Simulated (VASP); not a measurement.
# Ge2Mo (I4/mmm) in VASP: electric field gradients with r2SCAN

Aim: the electric field gradients of Ge2Mo with r2SCAN.

Everything below comes from runs of VASP 6.6.1. Logs are shortened: lines on timing, memory, paths and dates and some standing lists are left out, and cuts for length are marked.

## 1. The crystal as given

Symmetry: I4/mmm, No. 139, tetragonal system. Conventional cell: a = 3.320 Å, b = 3.320 Å, c = 8.186 Å, α = 90.00°, β = 90.00°, γ = 90.00°. Around Ge (site symmetry 4mm) lie 5 Ge at 2.65 to 2.76 Å and 5 Mo at 2.70 to 2.77 Å. Mo (site symmetry 4/mmm) is surrounded by 10 Ge at 2.70 to 2.77 Å.

The cell comes from a database or a generator and needn't be the stable form of this composition.

## 2. Electric field gradients, r2SCAN

The input, POSCAR:

```
Ge2Mo
1.0
   -1.6600964644      1.6600964644      4.0931896642
    1.6600964644     -1.6600964644      4.0931896642
    1.6600964644      1.6600964644     -4.0931896642
Ge Mo
2 1
Direct
    0.6616742900      0.6616742900      0.0000000000
    0.3383257100      0.3383257100      0.0000000000
    0.0000000000      0.0000000000      0.0000000000
```

The input, INCAR.step1:

```
PREC = Accurate
ENCUT = 520
ISMEAR = -1
SIGMA = 0.05
LREAL = F
LASPH = T
NELM = 100
NBANDS = 28
GGA = PE
ALGO = Normal
EDIFF = 1E-4
LWAVE = T
LCHARG = F
```

The input, INCAR.step2:

```
PREC = Accurate
ENCUT = 520
EDIFF = 1E-8
ISMEAR = -1
SIGMA = 0.05
LREAL = F
LASPH = T
NELM = 100
ALGO = Normal
ISIF = 2
LWAVE = F
LCHARG = F
METAGGA = R2SCAN
LMIXTAU = T
LEFG = T
NBANDS = 28
ISTART = 1
```

The input, KPOINTS:

```
Automatic mesh
0
Gamma
  17 17 17
```

Potentials or basis: VASP PAW PBE potentials, release 64 (Ge_d, Mo_sv).

Run with:

```sh
$ cat potpaw_PBE.64/Ge_d/POTCAR potpaw_PBE.64/Mo_sv/POTCAR > POTCAR
$ cp INCAR.step1 INCAR
$ mpirun -np 1 vasp_std > vasp.out
$ cp INCAR.step2 INCAR
$ mpirun -np 1 vasp_std > vasp.out
```

OUTCAR:

```text
PREC = Accurate
   ENCUT = 520
   EDIFF = 1E-8
   ISMEAR = -1
   LREAL = F
   LASPH = T
   NELM = 100
   ISIF = 2
   METAGGA = R2SCAN
   ISTART = 1

 ion  position               nearest neighbor table
   1  0.662  0.662  0.000-   2 2.65   3 2.70   3 2.70   3 2.70   3 2.70   2 2.76   2 2.76   2 2.76
                             2 2.76   3 2.77
   2  0.338  0.338  0.000-   1 2.65   3 2.70   3 2.70   3 2.70   3 2.70   1 2.76   1 2.76   1 2.76
                             1 2.76   3 2.77
   3  0.000  0.000  0.000-   1 2.70   2 2.70   1 2.70   2 2.70   1 2.70   2 2.70   2 2.70   1 2.70
                             1 2.77   2 2.77

  LATTYP: Found a body centered tetragonal cell.
 ALAT       =     3.3201929288
 C/A-ratio  =     2.4656336255

  Lattice vectors:

 A1 = (  -1.6600964644,   1.6600964644,   4.0931896642)
 A2 = (   1.6600964644,  -1.6600964644,   4.0931896642)
 A3 = (   1.6600964644,   1.6600964644,  -4.0931896642)

Analysis of symmetry for initial positions (statically):
=====================================================================
 Subroutine PRICEL returns:
 Original cell was already a primitive cell.

 Routine SETGRP: Setting up the symmetry group for a
 body centered tetragonal supercell.

 Subroutine GETGRP returns: Found 16 space group operations
 (whereof 16 operations were pure point group operations)
 out of a pool of 16 trial point group operations.

The static configuration has the point symmetry D_4h.

Analysis of symmetry for dynamics (positions and initial velocities):
=====================================================================
 Subroutine PRICEL returns:
 Original cell was already a primitive cell.

 Routine SETGRP: Setting up the symmetry group for a
 body centered tetragonal supercell.

 Subroutine GETGRP returns: Found 16 space group operations
 (whereof 16 operations were pure point group operations)
 out of a pool of 16 trial point group operations.

The dynamic configuration has the point symmetry D_4h.

 Subroutine INISYM returns: Found 16 space group operations
 (whereof 16 operations are pure point group operations),
 and found     1 'primitive' translations

----------------------------------------------------------------------------------------

                                     Primitive cell

  volume of cell :      45.1220

  direct lattice vectors                    reciprocal lattice vectors
    -1.660096464  1.660096464  4.093189664     0.000000000  0.301187317  0.122154125
     1.660096464 -1.660096464  4.093189664     0.301187317  0.000000000  0.122154125
     1.660096464  1.660096464 -4.093189664     0.301187317  0.301187317  0.000000000

  length of vectors
     4.718690726  4.718690726  4.718690726     0.325016046  0.325016046  0.425943188

  position of ions in fractional coordinates (direct lattice)
     0.661674290  0.661674290  0.000000000
     0.338325710  0.338325710  0.000000000
     0.000000000  0.000000000  0.000000000

  ion indices of the primitive-cell ions
   primitive index   ion index
                 1           1
                 2           2
                 3           3

----------------------------------------------------------------------------------------

 KPOINTS: Automatic mesh

Automatic generation of k-mesh.
 Grid dimensions read from file:
 generate k-points for:   17   17   17

 Generating k-lattice:

  Cartesian coordinates                     Fractional coordinates (reciprocal lattice)
     0.000000000  0.017716901  0.007185537     0.058823529  0.000000000  0.000000000
     0.017716901  0.000000000  0.007185537     0.000000000  0.058823529  0.000000000
     0.017716901  0.017716901  0.000000000     0.000000000  0.000000000  0.058823529

  Length of vectors
     0.019118591  0.019118591  0.025055482

  Shift w.r.t. Gamma in fractional coordinates (k-lattice)
     0.000000000  0.000000000  0.000000000

 Subroutine IBZKPT returns following result:
 ===========================================

 Found    405 irreducible k-points:

 Following reciprocal coordinates:
            Coordinates               Weight
  0.000000  0.000000  0.000000      1.000000
  0.058824  0.000000 -0.000000      8.000000
  0.117647  0.000000  0.000000      8.000000
  0.176471  0.000000 -0.000000      8.000000
  0.235294  0.000000  0.000000      8.000000
  0.294118  0.000000 -0.000000      8.000000
[... 16 lines left out ...]
 -0.176471  0.058824  0.000000     16.000000
 -0.117647  0.058824  0.000000     16.000000
 [... further k-points ...]
   k-points           NKPTS =    405   k-points in BZ     NKDIM =    405   number of bands    NBANDS=     28
   number of dos      NEDOS =    301   number of ions     NIONS =      3
   total plane-waves  NPLWV =  46656
   dimension x,y,z NGX =    36 NGY =   36 NGZ =   36
   dimension x,y,z NGXF=    72 NGYF=   72 NGZF=   72
   ions per type =               2   1
   NGX,Y,Z   is equivalent  to a cutoff of  12.68, 12.68, 12.68 a.u.
   NGXF,Y,Z  is equivalent  to a cutoff of  25.37, 25.37, 25.37 a.u.
 SYSTEM =  unknown system
   PREC   = accura    normal or accurate (medium, high low for compatibility)
   ISTART =      1    job   : 0-new  1-cont  2-samecut
   ICHARG =      0    charge: 1-file 2-atom 10-const
   ISPIN  =      1    spin polarized calculation?
   LNONCOLLINEAR =      F non collinear calculations
   LSORBIT =      F    spin-orbit coupling
   LASPH  =      T    aspherical Exc in radial PAW
   ENCUT  =  520.0 eV  38.22 Ry    6.18 a.u.   8.77  8.77  8.77*2*pi/ulx,y,z
   NELM   =    100;   NELMIN=  2; NELMDL=  0     # of ELM steps
   EDIFF  = 0.1E-07   stopping-criterion for ELM
   LREAL  =      F    real-space projection
   EDIFFG = 0.1E-06   stopping-criterion for IOM
   NSW    =      0    number of steps for IOM
   IBRION =     -1    ionic relax: 0-MD 1-quasi-New 2-CG
   NFREE  =      0    steps in history (QN), initial steepest desc. (CG)
   ISIF   =      2    stress and relaxation
   ISYM   =      2    0-nonsym 1-usesym 2-fastsym
   POTIM  = 0.5000    time-step for ionic-motion
   TEBEG  =    0.0;   TEEND  =   0.0 temperature during run
   PSTRESS=    0.0 pullay stress
   NELECT =      42.0000    total number of electrons
   NUPDOWN=      -1.0000    fix difference up-down
   EMIN   =  10.00;   EMAX   =-10.00  energy-range for DOS
   EFERMI =   0.00;   METHOD = LEGACY
   ISMEAR =    -1;   SIGMA  =   0.05  broadening in eV -4-tet -1-fermi 0-gaus
   EFERMI_NEDOS =   21; number of points for ismear=-14 and -15
   IALGO  =     38    algorithm
   IMIX   =      4    mixing-type and parameters
     AMIX     =   0.40;   BMIX     =  1.00
     AMIX_MAG =   1.60;   BMIX_MAG =  1.00
  volume/ion in A,a.u.               =      15.04       101.50
  Fermi-wavevector in a.u.,A,eV,Ry     =   1.598435  3.020605 34.762828  2.554996
  Thomas-Fermi vector in A             =   2.695885
   LORBIT       =      0    0 simple, 1 ext, 2 COOP (PROOUT), +10 PAW based schemes
   METAGGA = R2SCAN    functional components
   LHFCALC =     F    Hartree Fock is set to
   AEXX    =    0.0000 exact exchange contribution
   IVDW    =     0    specifies the selected vdW correction
   LEPSILON=     F    determine dielectric tensor
   LRPA    =     F    only Hartree local field effects (RPA)
 non-spin polarized calculation
  energy-cutoff  :      520.00
  volume of cell :       45.12
 maximum number of plane-waves:      1233
   NGX = 17   NGY = 17   NGZ = 17

 number of electron      41.9999996 magnetization

 Free energy of the ion-electron system (eV)
  ---------------------------------------------------
  ext. energy  EPLUGINS =         0.00000000
  ---------------------------------------------------
  free energy    TOTEN  =       -54.13156341 eV

  energy without entropy =      -54.12818724  energy(sigma->0) =      -54.12987532

 E-fermi :  10.4457     XC(G=0): -14.1804

 val. band max:       10.4398855516   @ k =  -0.1765  -0.1765   0.1176
 cond. band min:      10.4574312451   @ k =  -0.4706   0.4706   0.3529
 fundamental gap:      0.0175456935
 Fermi energy:        10.4457469851

 k-point     1 :       0.0000    0.0000    0.0000
  band No.  band energies     occupation
      1     -52.3508      2.00000
      2     -25.7558      2.00000
      3     -25.7064      2.00000
      4     -25.7064      2.00000
      5     -15.0436      2.00000
      6     -15.0376      2.00000
[... 733 lines left out ...]
     27      16.4049      0.00000
     28      17.8381      0.00000

 [... further k-points ...]

------------------------ aborting loop because EDIFF is reached ----------------------------------------

  FORCE on cell =-STRESS in cart. coord.  units (eV):
  Direction    XX          YY          ZZ          XY          YZ          ZX
  --------------------------------------------------------------------------------------
  -------------------------------------------------------------------------------------
  Total        0.0129175      0.0129175      0.1274145      0.0000000     -0.0000000     -0.0000000
  in kB        0.4586717      0.4586717      4.5241901      0.0000000     -0.0000000     -0.0000000
  external PRESSURE =       1.8138445 kB  Pullay stress =       0.0000000 kB

 VOLUME and BASIS-vectors are now :
 -----------------------------------------------------------------------------
  energy-cutoff  :      520.00
  volume of cell :       45.12
      direct lattice vectors                 reciprocal lattice vectors
    -1.660096464  1.660096464  4.093189664     0.000000000  0.301187317  0.122154125
     1.660096464 -1.660096464  4.093189664     0.301187317  0.000000000  0.122154125
     1.660096464  1.660096464 -4.093189664     0.301187317  0.301187317  0.000000000

 POSITION                                       TOTAL-FORCE (eV/Angst)
 -----------------------------------------------------------------------------------
      0.00000      0.00000      5.41672         0.000000      0.000000      0.021092
      0.00000      0.00000      2.76966         0.000000      0.000000     -0.021092
      0.00000      0.00000      0.00000        -0.000000     -0.000000      0.000000
 -----------------------------------------------------------------------------------
    total drift:                                0.000000     -0.000000      0.000000

  FREE ENERGIE OF THE ION-ELECTRON SYSTEM (eV)
  ---------------------------------------------------
  free  energy   TOTEN  =       -54.1315634121 eV

  energy  without entropy=      -54.1281872367  energy(sigma->0) =      -54.12987532

 Electric field gradients (V/A^2)
---------------------------------------------------------------------
 ion       V_xx      V_yy      V_zz      V_xy      V_xz      V_yz
---------------------------------------------------------------------
   1       3.927     3.927    -7.853     0.002     0.000     0.000
   2       3.927     3.927    -7.853     0.002     0.000     0.000
   3      11.845    11.845   -23.690    -0.001    -0.001    -0.001
---------------------------------------------------------------------

 Electric field gradients after diagonalization (V/A^2)
 (convention: |V_zz| > |V_xx| > |V_yy|)
----------------------------------------------------------------------
 ion       V_xx      V_yy      V_zz     asymmetry (V_yy - V_xx)/ V_zz
----------------------------------------------------------------------
   1       3.929     3.924    -7.853       0.001
   2       3.929     3.924    -7.853       0.001
   3      11.846    11.844   -23.690       0.000
----------------------------------------------------------------------

           NMR quadrupolar parameters

 Cq : quadrupolar parameter    Cq=e*Q*V_zz/h
 eta: asymmetry parameters     (V_yy - V_xx)/ V_zz
 Q  : nuclear electric quadrupole moment in mb (millibarn)
----------------------------------------------------------------------
 ion       Cq(MHz)       eta       Q (mb)
----------------------------------------------------------------------
   1      -0.019       0.001       1.000
   2      -0.019       0.001       1.000
   3      -0.057       0.000       1.000
----------------------------------------------------------------------
```

It took 23 min on 1 thread of Intel Xeon 6975P-C (Granite Rapids), shared host; peak memory 0.56 GiB.

Results:

```yaml
Free_energy: -54.1316 eV
Pressure: 0.2 GPa
Largest_force: 0.021 eV/Å
Band_gap_on_the_k_mesh: none (metal or under the smearing width)
```

Forces in eV/Å, atoms in the order of the input:
```
Ge   0.000  0.000  0.021
Ge   0.000  0.000 -0.021
Mo   0.000  0.000  0.000
```

Stress tensor (GPa, compression positive):
```
0.05 0.00 0.00
0.00 0.05 0.00
0.00 0.00 0.45
```

Electric field gradients, principal values (V/Å²):
```csv
atom,Vxx,Vyy,Vzz
1 Ge,3.924,3.929,-7.853
2 Ge,3.924,3.929,-7.853
3 Mo,11.844,11.846,-23.690
```

Caveat: the PAW data sets were made with another functional, which shifts forces and pressure a little.
